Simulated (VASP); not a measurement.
# NbSi2 under several levels and settings

How do the results for NbSi2 move with the method? The steps: reference run, relaxing cell and atoms (LDA + U, through ASE), volume scan with r2SCAN, fit for r2SCAN and self-consistent run (TPSS + D4, cell strained), changed input. The start is a cell from a database of measured crystal structures.

Program: VASP 6.6.1. Level of theory: PBE; plane waves and PAW (Nb_sv, Si), in the first sound run; inputs show where later runs differ. Results are calculated unless marked as measured.

This is a report of a sequence of runs, with most program output left out.

## 1. The starting structure

The structure is hexagonal, space group P6_222 (No. 180). Conventional cell: a = 4.819 Å, b = 4.819 Å, c = 6.592 Å, α = 90.00°, β = 90.00°, γ = 120.00°. Nearest to Nb lie 10 Si at 2.62 to 2.84 Å. Si has 5 Si at 2.57 to 2.84 Å and 5 Nb at 2.62 to 2.84 Å nearest. Farther neighbours are not listed.

Structure file:

```xyz
9
Lattice="4.8190 0.0000 0.0000 -2.4095 4.1734 0.0000 0.0000 0.0000 6.5920" Properties=species:S:1:pos:R:3 pbc="T T T"
Nb   -1.2047    2.0867    1.0987
Nb    1.2047    2.0867    5.4933
Nb    2.4095    0.0000    3.2960
Si    1.1558    0.6673    1.0987
Si   -1.2537    3.5061    5.4933
Si    2.4095    2.8387    3.2960
Si    1.2537    3.5061    1.0987
Si    3.6632    0.6673    5.4933
Si    0.0000    1.3346    3.2960
```

## 2. Reference run

A single point gives energy, forces and stress at these settings. PBE, the usual starting point, adds the gradient of the density.

Input file INCAR:

```
SYSTEM = NbSi2
PREC = Accurate
ENCUT = 400
EDIFF = 1E-06
NELM = 100
ISMEAR = -1
SIGMA = 0.05
LREAL = .FALSE.
ALGO = Normal
GGA = PE
NBANDS = 40
LORBIT = 11
LWAVE = .FALSE.
LCHARG = .FALSE.
KPAR = 4
ISIF = 2
```

Input file POSCAR:

```
NbSi2
1.0
    4.8190000000      0.0000000000      0.0000000000
   -2.4095000000      4.1733764208      0.0000000000
    0.0000000000      0.0000000000      6.5920000000
Nb Si
3 6
Direct
    0.0000000000      0.5000000000      0.1666666667
    0.5000000000      0.5000000000      0.8333333333
    0.5000000000      0.0000000000      0.5000000000
    0.3198000000      0.1599000000      0.1666666667
    0.1599000000      0.8401000000      0.8333333333
    0.8401000000      0.6802000000      0.5000000000
    0.6802000000      0.8401000000      0.1666666667
    0.8401000000      0.1599000000      0.8333333333
    0.1599000000      0.3198000000      0.5000000000
```

Input file KPOINTS:

```
Automatic mesh
0
Gamma
7 7 4
0 0 0
```

The projector-augmented-wave data sets are Nb_sv and Si (PBE family, release 64).

Launch:

```console
> mpirun -np 4 vasp_std
```

It took 50 s on 4 MPI ranks of AMD EPYC 7R43, shared host; peak memory 0.8 GiB; 3.1 min of CPU time.

This run has no spin polarisation. Its electron count is odd, so without a moment it is a metal by construction.

Numbers from this step:

```
SCF cycles              : 14
electrons               : 63
bands                   : 40
irreducible k-points    : 24
symmetry operations     : 12
free energy (TOTEN)     : -68.2324 eV
energy at zero smearing : -68.2188 eV
Fermi energy            : 11.28 eV
pressure                : -0.2525 GPa
metallic                : yes
```

Force by atom:

```tsv
atom	x (eV/Å)	y (eV/Å)	z (eV/Å)	size
Nb1	0.0000	0.0000	0.0000	0.0000
Nb2	0.0000	0.0000	0.0000	0.0000
Nb3	0.0000	0.0000	0.0000	0.0000
Si4	-0.0474	-0.0273	0.0000	0.0547
Si5	-0.0474	0.0273	0.0000	0.0547
Si6	0.0000	0.0547	0.0000	0.0547
Si7	0.0474	0.0273	0.0000	0.0547
Si8	0.0474	-0.0273	0.0000	0.0547
Si9	0.0000	-0.0547	0.0000	0.0547
```

The pressure is -0.25 GPa and the largest force 0.055 eV/Å, so the cell is not at a minimum at these settings.

## 3. Relaxing cell and atoms (LDA + U, through ASE)

This step: LDA, DFT+U (Nb d 3 eV), spin-polarised from a ferrimagnetic start; plane waves and PAW (Nb_pv, Si) (VASP 6.6.1).

Properties are meant for the cell that this level of theory prefers, so cell and atoms are relaxed first (ISIF = 3) until forces and stress are small; EDIFFG sets the threshold. LDA, the lowest rung, knows the local density alone. A Hubbard U penalises fractional filling of the localised shell, which semilocal functionals favour.

Input file run.py:

```python
import numpy as np
from ase.calculators.vasp import Vasp
from ase.io import read

atoms = read('structure.vasp')

calc = Vasp(
    pp='PBE',
    prec='Accurate',
    encut=400,
    ediff=1e-06,
    nelm=100,
    ismear=0,
    sigma=0.05,
    lreal=False,
    algo='Normal',
    gga='CA',
    nbands=42,
    ispin=2,
    ldau=True,
    ldautype=2,
    ldaul=[2, -1],
    ldauu=[3.0, 0.0],
    ldauj=[0.0, 0.0],
    ldauprint=1,
    lasph=True,
    lmaxmix=4,
    lorbit=11,
    lwave=False,
    lcharg=False,
    kpar=4,
    ibrion=2,
    nsw=60,
    isif=3,
    ediffg=-0.01,
    pp_version='64',
    setups={'Nb': '_pv', 'Si': ''},
    kpts=(5, 5, 3),
    gamma=True,
    txt='vasp.out',
    magmom=[0.1, 0.47, -0.37, 0.0, 0.0, 0.0, 0.0, 0.0, 0.0],
)
atoms.calc = calc

print("energy (eV):", round(atoms.get_potential_energy(), 6))
print("Fermi level (eV):", round(calc.get_fermi_level(), 4))
print("forces (eV/A):")
print(np.round(atoms.get_forces(), 4))
print("stress (GPa, Voigt, tension positive):", np.round(atoms.get_stress() * 160.21766, 3))
print("magnetic moment (muB):", round(atoms.get_magnetic_moment(), 3))
print("cell (A, degrees):", np.round(atoms.cell.cellpar(), 4))
print("volume (A^3):", round(atoms.get_volume(), 4))
print("positions:")
print(np.round(atoms.get_scaled_positions(), 5))
```

Input file structure.vasp:

```
NbSi2
1.0
    4.8190000000      0.0000000000      0.0000000000
   -2.4095000000      4.1733764208      0.0000000000
    0.0000000000      0.0000000000      6.5920000000
Nb Si
3 6
Direct
    0.0000000000      0.5000000000      0.1666666667
    0.5000000000      0.5000000000      0.8333333333
    0.5000000000      0.0000000000      0.5000000000
    0.3198000000      0.1599000000      0.1666666667
    0.1599000000      0.8401000000      0.8333333333
    0.8401000000      0.6802000000      0.5000000000
    0.6802000000      0.8401000000      0.1666666667
    0.8401000000      0.1599000000      0.8333333333
    0.1599000000      0.3198000000      0.5000000000
```

Potentials, in the order of the species: Nb_pv and Si (PBE family, release 64).

Launch:

```console
> export ASE_VASP_COMMAND="mpirun -np 4 vasp_std"
> python run.py
```

It took 5.5 min on 4 MPI ranks; peak memory 0.99 GiB; 21 min of CPU time.

The k-mesh is coarse for a metal. A U on the itinerant d states of such a compound is hard to justify; it moves the bands at the Fermi level. The PAW data sets were made with PBE, though LDA sets exist; this is a small mismatch. The run keeps the 2 symmetry operations of its start, so it cannot find a distortion of lower symmetry.

Relaxation path:

```tsv
step	energy less that of the first step (eV)	largest force (eV/Å)	pressure (GPa)	volume (Å³)
1	0.0000	0.1792	-1.15	132.58
2	-0.0033	0.0768	1.72	130.55
3	-0.0071	0.1214	0.49	131.40
4	-0.0109	0.0216	0.12	131.65
5	-0.0110	0.0013	0.04	131.71
6	-0.0111	0.0023	-0.04	131.79
```

```tsv
conventional cell, symmetrised	before	after	change
a (Å)	4.819	4.813	-0.1 %
b (Å)	4.819	4.813	-0.1 %
c (Å)	6.592	6.570	-0.3 %
volume (Å³/atom)	14.73	14.64	-0.6 %
```

The atoms that moved most (Å, as changes of fractional coordinates times the final cell):

```tsv
atom	dx	dy	dz	length
Si6	0.000	0.014	0.000	0.014
Si9	0.000	-0.014	0.000	0.014
Si8	0.012	-0.007	0.000	0.014
Si5	-0.012	0.007	0.000	0.014
Si7	0.012	0.007	0.000	0.014
Si4	-0.012	-0.007	0.000	0.014
```

Final coordinates:

```xyz
9
Lattice="4.8128 0.0000 0.0000 -2.4064 4.1680 0.0000 0.0000 0.0000 6.5697" Properties=species:S:1:pos:R:3 pbc="T T T"
Nb   -1.2032    2.0840    1.0950
Nb    1.2032    2.0840    5.4748
Nb    2.4064    0.0000    3.2849
Si    1.1419    0.6593    1.0950
Si   -1.2645    3.5087    5.4748
Si    2.4064    2.8495    3.2849
Si    1.2645    3.5087    1.0950
Si    3.6709    0.6593    5.4748
Si    0.0000    1.3185    3.2849
```

This step gave:

```
electrons                       : 57
bands                           : 42
irreducible k-points            : 26
symmetry operations             : 2
free energy (TOTEN)             : -65.0165 eV
energy at zero smearing         : -65.0153 eV
Fermi energy                    : 8.786 eV
pressure                        : -0.03981 GPa
SCF cycles over all ionic steps : 45
```

The spin moment in the PAW sphere vanishes on all atoms.

It ends with a largest force of 0.002 eV/Å and a pressure of -0.04 GPa.

## 4. Volume scan with r2SCAN

This step: r2SCAN; plane waves and PAW (Nb_sv, Si) (VASP 6.6.1).

An equation of state needs energies on both sides of the minimum, all on one mesh and cutoff. r2SCAN adds the kinetic-energy density, costs more than a GGA and is run with LASPH.

Edit INCAR of step 2 so:

```diff
@@ -5,3 +5,3 @@
 NELM = 100
-ISMEAR = -1
+ISMEAR = 0
 SIGMA = 0.05
@@ -9,3 +9,4 @@
 ALGO = Normal
-GGA = PE
+METAGGA = R2SCAN
+LASPH = .TRUE.
 NBANDS = 40
```

Edit POSCAR of step 2 so:

```diff
@@ -2,5 +2,5 @@
 1.0
-    4.8190000000      0.0000000000      0.0000000000
-   -2.4095000000      4.1733764208      0.0000000000
-    0.0000000000      0.0000000000      6.5920000000
+    4.7206254579      0.0000000000      0.0000000000
+   -2.3603127290      4.0881815683      0.0000000000
+    0.0000000000      0.0000000000      6.4574316287
 Nb Si
```

Input file KPOINTS:

```
Automatic mesh
0
Gamma
5 5 3
0 0 0
```

The projector-augmented-wave data sets are Nb_sv and Si (PBE family, release 64).

Launch:

```console
> mpirun -np 4 vasp_std
```

Run time: 99 s. Hardware: 4 MPI ranks; peak memory 0.71 GiB; 6.2 min of CPU time.

The PAW data sets were made with PBE, which is usual practice but a small mismatch for other functionals. The scan keeps the cell's shape and the fractional positions fixed.

This step gave:

```yaml
scf_cycles: 15
electrons: 63
bands: 40
irreducible_k_points: 10
symmetry_operations: 12
free_energy_toten: -131.7246 eV
energy_at_zero_smearing: -131.7234 eV
fermi_energy: 12.16 eV
pressure: 10.11 GPa
```

Force by atom:

```tsv
atom	x (eV/Å)	y (eV/Å)	z (eV/Å)	size
Nb1	0.000	0.000	0.000	0.000
Nb2	0.000	0.000	0.000	0.000
Nb3	0.000	0.000	0.000	0.000
Si4	-0.187	-0.108	0.000	0.216
Si5	-0.187	0.108	0.000	0.216
Si6	0.000	0.216	0.000	0.216
Si7	0.187	0.108	0.000	0.216
Si8	0.187	-0.108	0.000	0.216
Si9	0.000	-0.216	0.000	0.216
```

The pressure here is 10.11 GPa.

## 5. Volume scan with r2SCAN (run 2)

INCAR is that of step 4.

Edit POSCAR of step 4 so:

```diff
@@ -2,5 +2,5 @@
 1.0
-    4.7206254579      0.0000000000      0.0000000000
-   -2.3603127290      4.0881815683      0.0000000000
-    0.0000000000      0.0000000000      6.4574316287
+    4.7538703945      0.0000000000      0.0000000000
+   -2.3769351972      4.1169725279      0.0000000000
+    0.0000000000      0.0000000000      6.5029079976
 Nb Si
```

KPOINTS is that of step 4.

Launch:

```console
> mpirun -np 4 vasp_std
```

Wall time 89 s (4 MPI ranks); peak memory 0.74 GiB; 5.8 min of CPU time.

This step gave:

```
free energy (TOTEN)     : -131.8572 eV
energy at zero smearing : -131.8560 eV
Fermi energy            : 11.87 eV
pressure                : 5.510 GPa
```

Force by atom:

```tsv
atom	x (eV/Å)	y (eV/Å)	z (eV/Å)	size
Nb1	0.000	0.000	0.000	0.000
Nb2	0.000	0.000	0.000	0.000
Nb3	0.000	0.000	0.000	0.000
Si4	-0.184	-0.106	0.000	0.212
Si5	-0.184	0.106	0.000	0.212
Si6	0.000	0.212	0.000	0.212
Si7	0.184	0.106	0.000	0.212
Si8	0.184	-0.106	0.000	0.212
Si9	0.000	-0.212	0.000	0.212
```

The pressure falls from 10.11 to 5.51 GPa.

The run ends at a pressure of 5.51 GPa, with forces up to 0.21 eV/Å.

## 6. Volume scan with r2SCAN (run 3)

INCAR is that of step 5.

Edit POSCAR of step 5 so:

```diff
@@ -2,5 +2,5 @@
 1.0
-    4.7538703945      0.0000000000      0.0000000000
-   -2.3769351972      4.1169725279      0.0000000000
-    0.0000000000      0.0000000000      6.5029079976
+    4.7866567436      0.0000000000      0.0000000000
+   -2.3933283718      4.1453663391      0.0000000000
+    0.0000000000      0.0000000000      6.5477570562
 Nb Si
```

KPOINTS is that of step 5.

Launch:

```console
> mpirun -np 4 vasp_std
```

Run time: 96 s. Hardware: 4 MPI ranks; peak memory 0.8 GiB; 6.3 min of CPU time.

The pressure falls from 5.51 to 1.37 GPa.

The run ends at a pressure of 1.37 GPa, with forces up to 0.21 eV/Å.

## 7. Volume scan with r2SCAN (run 4)

INCAR is that of step 6.

Edit POSCAR of step 6 so:

```diff
@@ -2,5 +2,5 @@
 1.0
-    4.7866567436      0.0000000000      0.0000000000
-   -2.3933283718      4.1453663391      0.0000000000
-    0.0000000000      0.0000000000      6.5477570562
+    4.8190000000      0.0000000000      0.0000000000
+   -2.4095000000      4.1733764208      0.0000000000
+    0.0000000000      0.0000000000      6.5920000000
 Nb Si
```

KPOINTS is that of step 6.

Launch:

```console
> mpirun -np 4 vasp_std
```

It took 98 s on 4 MPI ranks; peak memory 0.75 GiB; 6.4 min of CPU time.

The pressure falls from 1.37 to -2.33 GPa, so it vanishes between these two volumes.

## 8. Volume scan with r2SCAN (run 5)

INCAR is that of step 7.

Edit POSCAR of step 7 so:

```diff
@@ -2,5 +2,5 @@
 1.0
-    4.8190000000      0.0000000000      0.0000000000
-   -2.4095000000      4.1733764208      0.0000000000
-    0.0000000000      0.0000000000      6.5920000000
+    4.8509148374      0.0000000000      0.0000000000
+   -2.4254574187      4.2010154807      0.0000000000
+    0.0000000000      0.0000000000      6.6356569014
 Nb Si
```

KPOINTS is that of step 7.

Launch:

```console
> mpirun -np 4 vasp_std
```

Run time: 97 s. Hardware: 4 MPI ranks; peak memory 0.78 GiB.

The pressure falls from -2.33 to -5.66 GPa.

The run ends at a pressure of -5.66 GPa, with forces up to 0.20 eV/Å.

## 9. Volume scan with r2SCAN (run 6)

INCAR is that of step 8.

Edit POSCAR of step 8 so:

```diff
@@ -2,5 +2,5 @@
 1.0
-    4.8509148374      0.0000000000      0.0000000000
-   -2.4254574187      4.2010154807      0.0000000000
-    0.0000000000      0.0000000000      6.6356569014
+    4.8824151670      0.0000000000      0.0000000000
+   -2.4412075835      4.2282955664      0.0000000000
+    0.0000000000      0.0000000000      6.6787467900
 Nb Si
```

KPOINTS is that of step 8.

Launch:

```console
> mpirun -np 4 vasp_std
```

Wall time 97 s (4 MPI ranks); peak memory 0.73 GiB; 6.2 min of CPU time.

The pressure falls from -5.66 to -8.64 GPa.

The run ends at a pressure of -8.64 GPa, with forces up to 0.19 eV/Å.

## 10. Volume scan with r2SCAN (run 7)

A prediction first. A parabola through the 6 pressures of evenly scaled cells so far, P = -2.34 -176.1 t +403 t² GPa with t = ln(V/V₁) and V₁ the volume at scale 1, gives -11.23 GPa at t = +0.0583.

INCAR is that of step 9.

Edit POSCAR of step 9 so:

```diff
@@ -2,5 +2,5 @@
 1.0
-    4.8824151670      0.0000000000      0.0000000000
-   -2.4412075835      4.2282955664      0.0000000000
-    0.0000000000      0.0000000000      6.6787467900
+    4.9135141913      0.0000000000      0.0000000000
+   -2.4567570956      4.2552281114      0.0000000000
+    0.0000000000      0.0000000000      6.7212877254
 Nb Si
```

KPOINTS is that of step 9.

Launch:

```console
> mpirun -np 4 vasp_std
```

Wall time 1.7 min (4 MPI ranks); peak memory 0.78 GiB; 6.6 min of CPU time.

The pressure falls from -8.64 to -11.31 GPa. The parabola predicted -11.23 GPa, +0.08 GPa off.

## 11. Side by side

Times are for 4 MPI ranks of AMD EPYC 7R43, shared host. The series side by side:

```tsv
no.	volume scale	energy above the lowest point (meV/atom)	pressure (GPa)	time	memory (GiB)
1	0.94	21.42	10.11	99 s	0.71
2	0.96	6.69	5.510	89 s	0.74
3	0.98	0	1.373	96 s	0.8
4	1	0.5	-2.333	98 s	0.75
5	1.02	7.48	-5.657	97 s	0.78
6	1.04	20.28	-8.635	97 s	0.73
7	1.06	38.3	-11.31	1.7 min	0.78
```

## 12. Fit for r2SCAN

This step: Birch-Murnaghan fit, r2SCAN; plane waves and PAW (VASP 6.6.1).

This step runs nothing: it gathers the runs above.

This step gave:

```
pressure derivative of the bulk modulus : 4.303
r.m.s. error of the fit                 : 2.62e-6 eV/atom
minimum inside the sampled range        : yes
bulk modulus                            : 184.9 GPa
equilibrium volume of the fit           : 14.56 Å³/atom
```

Energy above the fitted minimum against volume:

```tsv
volume (Å³/atom)	energy above the fitted minimum (eV/atom)
13.847	0.0220
14.141	0.00731
14.436	6.3e-4
14.731	0.00113
15.025	0.00811
15.320	0.0209
15.614	0.0389
```

## 13. Self-consistent run (TPSS + D4, cell strained), changed input

This step: TPSS with D4, spin-polarised from a ferrimagnetic start; plane waves and PAW (Nb_pv, Si) (VASP 6.6.1).

A single point gives energy, forces and stress at these settings. TPSS is an older meta-GGA. A dispersion term adds the long-range attraction that semilocal functionals lack. D4 lets the coefficients depend on atomic charges too. Some settings are moved from the usual, to see what they do.

Input file INCAR:

```
SYSTEM = NbSi2
PREC = Accurate
ENCUT = 400
EDIFF = 1E-06
NELM = 100
ISMEAR = -1
SIGMA = 0.02
LREAL = On
ALGO = Normal
METAGGA = TPSS
IVDW = 13
LASPH = .TRUE.
NBANDS = 42
ISPIN = 2
MAGMOM = 0.5 -0.5 0.5 0 0 0 0 0 0
LMAXMIX = 4
LORBIT = 11
LWAVE = .FALSE.
LCHARG = .FALSE.
KPAR = 4
ISIF = 2
KSPACING = 0.25
```

Edit POSCAR of step 10 so:

```diff
@@ -2,5 +2,5 @@
 1.0
-    4.9135141913      0.0000000000      0.0000000000
-   -2.4567570956      4.2552281114      0.0000000000
-    0.0000000000      0.0000000000      6.7212877254
+    4.8287910000     -0.0004010000     -0.0070270000
+   -2.4147430000      4.1348870000     -0.1092010000
+   -0.0096120000     -0.1780360000      6.6450600000
 Nb Si
```

PAW data sets: Nb_pv and Si (PBE family, release 64).

Launch:

```console
> mpirun -np 4 vasp_std
```

Wall time 24 min (4 MPI ranks); peak memory 2.2 GiB; 1.5 h of CPU time.

The run converged; its settings lie outside those of the reference runs, so its numbers are set aside.

Settings moved from the usual: KSPACING = 0.25 and LREAL = On.

## 14. Results

```
pressure (PBE, 7×7×4 mesh)                                                           : -0.252 GPa (xx, yy, zz: -1.04, -1.04, 1.32)
relaxed volume (LDA + U, 5×5×3 mesh, ferrimagnetic start)                            : 14.64 Å³/atom
relaxed conventional cell a, b, c (LDA + U, 5×5×3 mesh, ferrimagnetic start)         : 4.813, 4.813, 6.570 Å; angles 90.0, 90.0, 120.0°
space group after relaxing, within 0.02 Å (LDA + U, 5×5×3 mesh, ferrimagnetic start) : P6_222 (No. 180)
bulk modulus from the fit (r2SCAN)                                                   : 185 GPa
volume from the fit (r2SCAN)                                                         : 14.6 Å³/atom
```

Total energies from different functionals or data sets have different zeros and can't be compared. Relaxing cell and atoms (LDA + U, through ASE): The cell shrank by 0.6 % in volume. From the first step to the last the energy fell by 0.011 eV, and the largest move was 0.014 Å (Si6 and 5 other atoms alike). Across the runs of step 11 the energy above the lowest point runs from 0 meV/atom (0.98) to 38.3 meV/atom (1.06). Fit for r2SCAN: The energy above the fitted minimum runs from 6.3e-4 eV/atom (at 14.4 Å³/atom) to 0.0389 eV/atom (at 15.6 Å³/atom). Spin-orbit coupling is left out; it would split some degenerate bands. The k-sampling is coarse for a metal, so the Fermi level, moments, pressures and the shape of the cell carry errors. With an odd electron count and no spin the cell is a metal by construction. In such a metal, moments, volume and the states at the Fermi level hinge on the chosen U. No search among competing phases was made, and a listed structure need not be the one stable at ambient conditions. All values are for a static lattice at zero temperature.

[Lines on the potential files, build, host, timing and source positions are cut from VASP's logs without a mark.]

[Logs are printed without paths, hosts, clocks, repeated set-up lines and the standing remarks that a program may print on its own settings, such as how far it seeks lower states.]

[Hosts, paths, dates, database ids (printed as entryN), source tags and the programs' standing remarks are cut or masked in the printed files.]

[A measured line is paired with the nearest computed mode of its activity, which favours agreement.]

[In band tables of VASP the shares of atoms and orbitals are scaled to a sum of 1 inside the atoms' spheres.]
